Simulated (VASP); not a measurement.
Here is a VASP 6.6.1 calculation.

INCAR

```
PREC = Accurate
ENCUT = 600
EDIFF = 1E-6
ISMEAR = -1
SIGMA = 0.05
LREAL = F
LASPH = T
NELM = 150
ALGO = Normal
ISIF = 3
LWAVE = F
LCHARG = F
ISPIN = 2
MAGMOM = 3 0 0 0
LORBIT = 11
LMAXMIX = 4
LDAU = T
LDAUTYPE = 2
LDAUL = 2 -1
LDAUU = 8 0
LDAUJ = 0 0
LDAUPRINT = 1
GGA = PE
IBRION = 2
NSW = 40
EDIFFG = -0.01
```

Contents of KPOINTS:

```
Automatic mesh
0
Gamma
  7 5 4
```

The input POSCAR:

```
Mg3Fe
1.0
    2.9333910000      0.0000000000      0.0000000000
    0.0000000000      4.6695680000      0.0000000000
    0.0000000000      0.0000000000      5.1488220000
Fe Mg
1 3
Direct
    0.0000000000      0.0000000000      0.1588130000
    0.0000000000      0.5000000000      0.8578410000
    0.5000000000      0.5000000000      0.3201740000
    0.5000000000      0.0000000000      0.6631730000
```

Potentials or basis: VASP PAW PBE potentials, release 64 (Fe, Mg).

Run with:

```console
$ cat potpaw_PBE.64/Fe/POTCAR potpaw_PBE.64/Mg/POTCAR > POTCAR
$ mpirun -np 1 vasp_std > vasp.out
```

**Question.** Predict the relaxed volume.

**Answer.** 20.54 Å³/atom.

**Question.** What does it give for the space group after relaxing (to 0.05 Å)?

**Answer.** Pmm2 (No. 25).

Forces on the atoms (eV/Å):
```
Fe   0.000  0.000 -0.007
Mg   0.000  0.000 -0.003
Mg   0.000  0.000  0.004
Mg   0.000  0.000  0.007
```

Caveat: the volume moved by over 15 % at a fixed basis, so the end points are rough; the U is typed as a test and isn't derived for this compound. The state reached can hang on the start; a lower one may exist.

Run time: the PBE+U cell relaxation behind this (4 atoms in its input) needed 12 min on one MPI rank of Intel Xeon Platinum 8375C (Ice Lake). The host was shared with other jobs, which can slow a run.
